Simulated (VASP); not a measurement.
# TaRu (Pm-3m) in VASP: single point with PBEsol

Aim: the single point of TaRu with PBEsol.

Everything below comes from runs of VASP 6.6.1. Logs are shortened: lines on timing, memory, paths and dates and some standing lists are left out, and cuts for length are marked.

### 1 The cell of the first run

Symmetry: Pm-3m, No. 221, cubic system. The conventional cell has a = 2.932 Å, b = 2.932 Å, c = 2.932 Å, α = 90.00°, β = 90.00°, γ = 90.00°. Ta (site symmetry m-3m) has 8 Ru at 2.54 Å and 6 Ta at 2.93 Å within 3.4 Å. Within 3.4 Å of Ru (site symmetry m-3m) lie 8 Ta at 2.54 Å and 6 Ru at 2.93 Å.

### 2 Single point, PBEsol (strain -0.080 along x and y, -0.080 along z)

File INCAR:

```
PREC     = Accurate       # precision mode
ENCUT    = 520            # plane-wave cutoff, eV
EDIFF    = 1E-6           # SCF threshold, eV
ISMEAR   = 0              # smearing method
SIGMA    = 0.15           # smearing width, eV
LREAL    = F              # projectors in reciprocal space
LASPH    = T              # aspherical terms in the spheres
NELM     = 100            # most SCF steps
ALGO     = Fast           # electronic algorithm
ISIF     = 2              # what is computed and relaxed
LWAVE    = F              # write WAVECAR
LCHARG   = F              # write CHGCAR
GGA      = PS             # functional
NBANDS   = 20             # bands
```

File KPOINTS:

```
regular mesh
0
Gamma
  16 16 16
```

File POSCAR:

```
TaRu
1.0
    2.9320400000      0.0000000000      0.0000000000
    0.0000000000      2.9320400000      0.0000000000
    0.0000000000      0.0000000000      2.9320400000
Ta Ru
1 1
Direct
    0.5000000000      0.5000000000      0.5000000000
    0.0000000000      0.0000000000      0.0000000000
```

Potentials or basis: VASP PAW PBE potentials, release 64 (Ta_pv, Ru_pv).

Command:

```
$ cat potpaw_PBE.64/Ta_pv/POTCAR potpaw_PBE.64/Ru_pv/POTCAR > POTCAR
$ mpirun -np 1 vasp_std > vasp.out
```

OUTCAR:

```text
PREC = Accurate
   ENCUT = 520
   EDIFF = 1E-6
   ISMEAR = 0
   LREAL = F
   LASPH = T
   NELM = 100
   ISIF = 2
   GGA = PS

 ion  position               nearest neighbor table
   1  0.500  0.500  0.500-   2 2.54   2 2.54   2 2.54   2 2.54   2 2.54   2 2.54   2 2.54   2 2.54

   2  0.000  0.000  0.000-   1 2.54   1 2.54   1 2.54   1 2.54   1 2.54   1 2.54   1 2.54   1 2.54

  LATTYP: Found a simple cubic cell.
 ALAT       =     2.9320400000

  Lattice vectors:

 A1 = (   2.9320400000,   0.0000000000,   0.0000000000)
 A2 = (   0.0000000000,   2.9320400000,   0.0000000000)
 A3 = (   0.0000000000,   0.0000000000,   2.9320400000)

Analysis of symmetry for initial positions (statically):
=====================================================================
 Subroutine PRICEL returns:
 Original cell was already a primitive cell.

 Routine SETGRP: Setting up the symmetry group for a
 simple cubic supercell.

 Subroutine GETGRP returns: Found 48 space group operations
 (whereof 48 operations were pure point group operations)
 out of a pool of 48 trial point group operations.

The static configuration has the point symmetry O_h .

Analysis of symmetry for dynamics (positions and initial velocities):
=====================================================================
 Subroutine PRICEL returns:
 Original cell was already a primitive cell.

 Routine SETGRP: Setting up the symmetry group for a
 simple cubic supercell.

 Subroutine GETGRP returns: Found 48 space group operations
 (whereof 48 operations were pure point group operations)
 out of a pool of 48 trial point group operations.

The dynamic configuration has the point symmetry O_h .

 Subroutine INISYM returns: Found 48 space group operations
 (whereof 48 operations are pure point group operations),
 and found     1 'primitive' translations

----------------------------------------------------------------------------------------

                                     Primitive cell

  volume of cell :      25.2063

  direct lattice vectors                    reciprocal lattice vectors
     2.932040000  0.000000000  0.000000000     0.341059467  0.000000000  0.000000000
     0.000000000  2.932040000  0.000000000     0.000000000  0.341059467  0.000000000
     0.000000000  0.000000000  2.932040000     0.000000000  0.000000000  0.341059467

  length of vectors
     2.932040000  2.932040000  2.932040000     0.341059467  0.341059467  0.341059467

  position of ions in fractional coordinates (direct lattice)
     0.500000000  0.500000000  0.500000000
     0.000000000  0.000000000  0.000000000

  ion indices of the primitive-cell ions
   primitive index   ion index
                 1           1
                 2           2

----------------------------------------------------------------------------------------

 KPOINTS: regular mesh

Automatic generation of k-mesh.
 Grid dimensions read from file:
 generate k-points for:   16   16   16

 Generating k-lattice:

  Cartesian coordinates                     Fractional coordinates (reciprocal lattice)
     0.021316217  0.000000000  0.000000000     0.062500000  0.000000000  0.000000000
     0.000000000  0.021316217  0.000000000     0.000000000  0.062500000  0.000000000
     0.000000000  0.000000000  0.021316217     0.000000000  0.000000000  0.062500000

  Length of vectors
     0.021316217  0.021316217  0.021316217

  Shift w.r.t. Gamma in fractional coordinates (k-lattice)
     0.000000000  0.000000000  0.000000000

 Subroutine IBZKPT returns following result:
 ===========================================

 Found    165 irreducible k-points:

 Following reciprocal coordinates:
            Coordinates               Weight
  0.000000  0.000000  0.000000      1.000000
  0.062500  0.000000  0.000000      6.000000
  0.125000  0.000000  0.000000      6.000000
  0.187500  0.000000  0.000000      6.000000
  0.250000  0.000000  0.000000      6.000000
  0.312500  0.000000  0.000000      6.000000
[... 16 lines left out ...]
  0.437500  0.125000  0.000000     24.000000
  0.500000  0.125000  0.000000     12.000000
 [... further k-points ...]
   k-points           NKPTS =    165   k-points in BZ     NKDIM =    165   number of bands    NBANDS=     20
   number of dos      NEDOS =    301   number of ions     NIONS =      2
   total plane-waves  NPLWV =  13824
   dimension x,y,z NGX =    24 NGY =   24 NGZ =   24
   dimension x,y,z NGXF=    48 NGYF=   48 NGZF=   48
   ions per type =               1   1
   NGX,Y,Z   is equivalent  to a cutoff of  13.61, 13.61, 13.61 a.u.
   NGXF,Y,Z  is equivalent  to a cutoff of  27.22, 27.22, 27.22 a.u.
 SYSTEM =  unknown system
   PREC   = accura    normal or accurate (medium, high low for compatibility)
   ISTART =      0    job   : 0-new  1-cont  2-samecut
   ICHARG =      2    charge: 1-file 2-atom 10-const
   ISPIN  =      1    spin polarized calculation?
   LNONCOLLINEAR =      F non collinear calculations
   LSORBIT =      F    spin-orbit coupling
   LASPH  =      T    aspherical Exc in radial PAW
   ENCUT  =  520.0 eV  38.22 Ry    6.18 a.u.   5.45  5.45  5.45*2*pi/ulx,y,z
   NELM   =    100;   NELMIN=  2; NELMDL= -5     # of ELM steps
   EDIFF  = 0.1E-05   stopping-criterion for ELM
   LREAL  =      F    real-space projection
   EDIFFG = 0.1E-04   stopping-criterion for IOM
   NSW    =      0    number of steps for IOM
   IBRION =     -1    ionic relax: 0-MD 1-quasi-New 2-CG
   NFREE  =      0    steps in history (QN), initial steepest desc. (CG)
   ISIF   =      2    stress and relaxation
   ISYM   =      2    0-nonsym 1-usesym 2-fastsym
   POTIM  = 0.5000    time-step for ionic-motion
   TEBEG  =    0.0;   TEEND  =   0.0 temperature during run
   PSTRESS=    0.0 pullay stress
   NELECT =      25.0000    total number of electrons
   NUPDOWN=      -1.0000    fix difference up-down
   EMIN   =  10.00;   EMAX   =-10.00  energy-range for DOS
   EFERMI =   0.00;   METHOD = LEGACY
   ISMEAR =     0;   SIGMA  =   0.15  broadening in eV -4-tet -1-fermi 0-gaus
   EFERMI_NEDOS =   21; number of points for ismear=-14 and -15
   IALGO  =     68    algorithm
   IMIX   =      4    mixing-type and parameters
     AMIX     =   0.40;   BMIX     =  1.00
     AMIX_MAG =   1.60;   BMIX_MAG =  1.00
  volume/ion in A,a.u.               =      12.60        85.05
  Fermi-wavevector in a.u.,A,eV,Ry     =   1.632619  3.085203 36.265594  2.665446
  Thomas-Fermi vector in A             =   2.724560
   LORBIT       =      0    0 simple, 1 ext, 2 COOP (PROOUT), +10 PAW based schemes
   GGA     = PS    functional components
   LHFCALC =     F    Hartree Fock is set to
   AEXX    =    0.0000 exact exchange contribution
   IVDW    =     0    specifies the selected vdW correction
   LEPSILON=     F    determine dielectric tensor
   LRPA    =     F    only Hartree local field effects (RPA)
 non-spin polarized calculation
 RMM-DIIS sequential band-by-band and
 Gauss-broadening in eV      SIGMA  =   0.15
  energy-cutoff  :      520.00
  volume of cell :       25.21
 maximum number of plane-waves:       701
 NGX is ok and might be reduce to    24
   NGX = 11   NGY = 11   NGZ = 11

 number of electron      25.0000007 magnetization

 Free energy of the ion-electron system (eV)
  ---------------------------------------------------
  ext. energy  EPLUGINS =         0.00000000
  ---------------------------------------------------
  free energy    TOTEN  =       -21.92881998 eV

  energy without entropy =      -21.90351593  energy(sigma->0) =      -21.91616795

 E-fermi :  12.7336     XC(G=0): -14.7148

 val. band max:       12.7317024287   @ k =   0.3125   0.1875   0.1250
 cond. band min:      12.7336769325   @ k =   0.3750   0.1875   0.0000
 fundamental gap:      0.0019745038
 Fermi energy:        12.7336183265

 k-point     1 :       0.0000    0.0000    0.0000
  band No.  band energies     occupation
      1     -30.9828      2.00000
      2     -30.9828      2.00000
      3     -30.9828      2.00000
      4     -21.8175      2.00000
      5     -21.8175      2.00000
      6     -21.8175      2.00000
[... 12 lines left out ...]
     19      22.6901      0.00000
     20      22.6901      0.00000

 k-point     2 :       0.0625    0.0000    0.0000
  band No.  band energies     occupation
      1     -30.9914      2.00000
      2     -30.9805      2.00000
      3     -30.9805      2.00000
      4     -21.8506      2.00000
      5     -21.8189      2.00000
      6     -21.8189      2.00000
[... 12 lines left out ...]
     19      23.2661      0.00000
     20      23.2661      0.00000

 k-point     3 :       0.1250    0.0000    0.0000
  band No.  band energies     occupation
      1     -31.0159      2.00000
      2     -30.9741      2.00000
      3     -30.9741      2.00000
      4     -21.9442      2.00000
      5     -21.8231      2.00000
      6     -21.8231      2.00000
[... 12 lines left out ...]
     19      24.5712      0.00000
     20      24.5734      0.00000

 k-point     4 :       0.1875    0.0000    0.0000
  band No.  band energies     occupation
      1     -31.0522      2.00000
      2     -30.9644      2.00000
      3     -30.9644      2.00000
      4     -22.0817      2.00000
      5     -21.8293      2.00000
      6     -21.8293      2.00000
[... 12 lines left out ...]
     19      22.6639      0.00000
     20      26.1668      0.00000

 k-point     5 :       0.2500    0.0000    0.0000
  band No.  band energies     occupation
      1     -31.0947      2.00000
      2     -30.9529      2.00000
      3     -30.9529      2.00000
      4     -22.2405      2.00000
      5     -21.8368      2.00000
      6     -21.8368      2.00000
[... 12 lines left out ...]
     19      22.6546      0.00000
     20      27.8663      0.00000
[... 353 lines left out ...]
      6     -21.8375      2.00000
[... 12 lines left out ...]
     19      22.6541      0.00000
     20      27.4447      0.00000

 k-point    22 :       0.3750    0.1250    0.0000
  band No.  band energies     occupation
      1     -31.1805      2.00000
      2     -30.9802      2.00000
      3     -30.9266      2.00000
      4     -22.4911      2.00000
      5     -21.9321      2.00000
      6     -21.8409      2.00000
[... 12 lines left out ...]
     19      22.6539      0.00000
     20      27.8441      0.00000

 k-point    23 :       0.4375    0.1250    0.0000
  band No.  band energies     occupation
      1     -31.2051      2.00000
      2     -30.9767      2.00000
      3     -30.9205      2.00000
      4     -22.5690      2.00000
      5     -21.9331      2.00000
      6     -21.8433      2.00000
[... 12 lines left out ...]
     19      22.6536      0.00000
     20      27.8479      0.00000

 k-point    24 :       0.5000    0.1250    0.0000
  band No.  band energies     occupation
      1     -31.2137      2.00000
      2     -30.9755      2.00000
      3     -30.9183      2.00000
      4     -22.5961      2.00000
      5     -21.9334      2.00000
      6     -21.8441      2.00000
[... 12 lines left out ...]
     19      22.6535      0.00000
     20      27.8117      0.00000

 [... further k-points ...]
[... 5 lines left out ...]
  --------------------------------------------------------------------------------------
  -------------------------------------------------------------------------------------
  Total       13.7332852     13.7332852     13.7332852      0.0000000      0.0000000     -0.0000000
  in kB      872.9218200    872.9218200    872.9218200      0.0000000      0.0000000     -0.0000000
  external PRESSURE =     872.9218200 kB  Pullay stress =       0.0000000 kB

 VOLUME and BASIS-vectors are now :
 -----------------------------------------------------------------------------
  energy-cutoff  :      520.00
  volume of cell :       25.21
      direct lattice vectors                 reciprocal lattice vectors
     2.932040000  0.000000000  0.000000000     0.341059467  0.000000000  0.000000000
     0.000000000  2.932040000  0.000000000     0.000000000  0.341059467  0.000000000
     0.000000000  0.000000000  2.932040000     0.000000000  0.000000000  0.341059467

 POSITION                                       TOTAL-FORCE (eV/Angst)
 -----------------------------------------------------------------------------------
      1.46602      1.46602      1.46602         0.000000      0.000000      0.000000
      0.00000      0.00000      0.00000         0.000000      0.000000      0.000000
 -----------------------------------------------------------------------------------
    total drift:                                0.000000      0.000000     -0.000000

  FREE ENERGIE OF THE ION-ELECTRON SYSTEM (eV)
  ---------------------------------------------------
  free  energy   TOTEN  =       -21.9288199779 eV

  energy  without entropy=      -21.9035159272  energy(sigma->0) =      -21.91616795
```

Run time: 81 s. Hardware: 1 thread of AMD EPYC 7R43 (Zen 3), shared host; peak memory 0.17 GiB.

What came out:

- Free energy: -21.9288 eV
- Pressure: 87.3 GPa

Levels at points of the mesh, in eV from the Fermi level:
```tsv
k point	band 9	band 10	band 11	band 12	band 13	band 14	band 15	band 16
(0.00, 0.00, 0.00)	-8.22	-3.26	-3.26	-3.26	1.20	1.20	5.52	5.52
(0.50, 0.00, 0.00)	-5.40	-3.69	-3.12	-3.12	-1.90	-0.27	-0.27	1.56
(0.50, 0.50, 0.00)	-5.64	-5.64	-0.41	0.25	1.37	1.37	2.09	5.45
(0.50, 0.50, 0.50)	-4.60	-3.84	-3.84	-3.84	-0.29	-0.29	5.75	5.75
```

Caveat: the cell differs from its parent crystal (strain -0.080 along x and y, -0.080 along z); the PAW data sets were made with another functional, which shifts forces and pressure a little; spin-orbit coupling is left out, which moves the levels of the heavy elements.
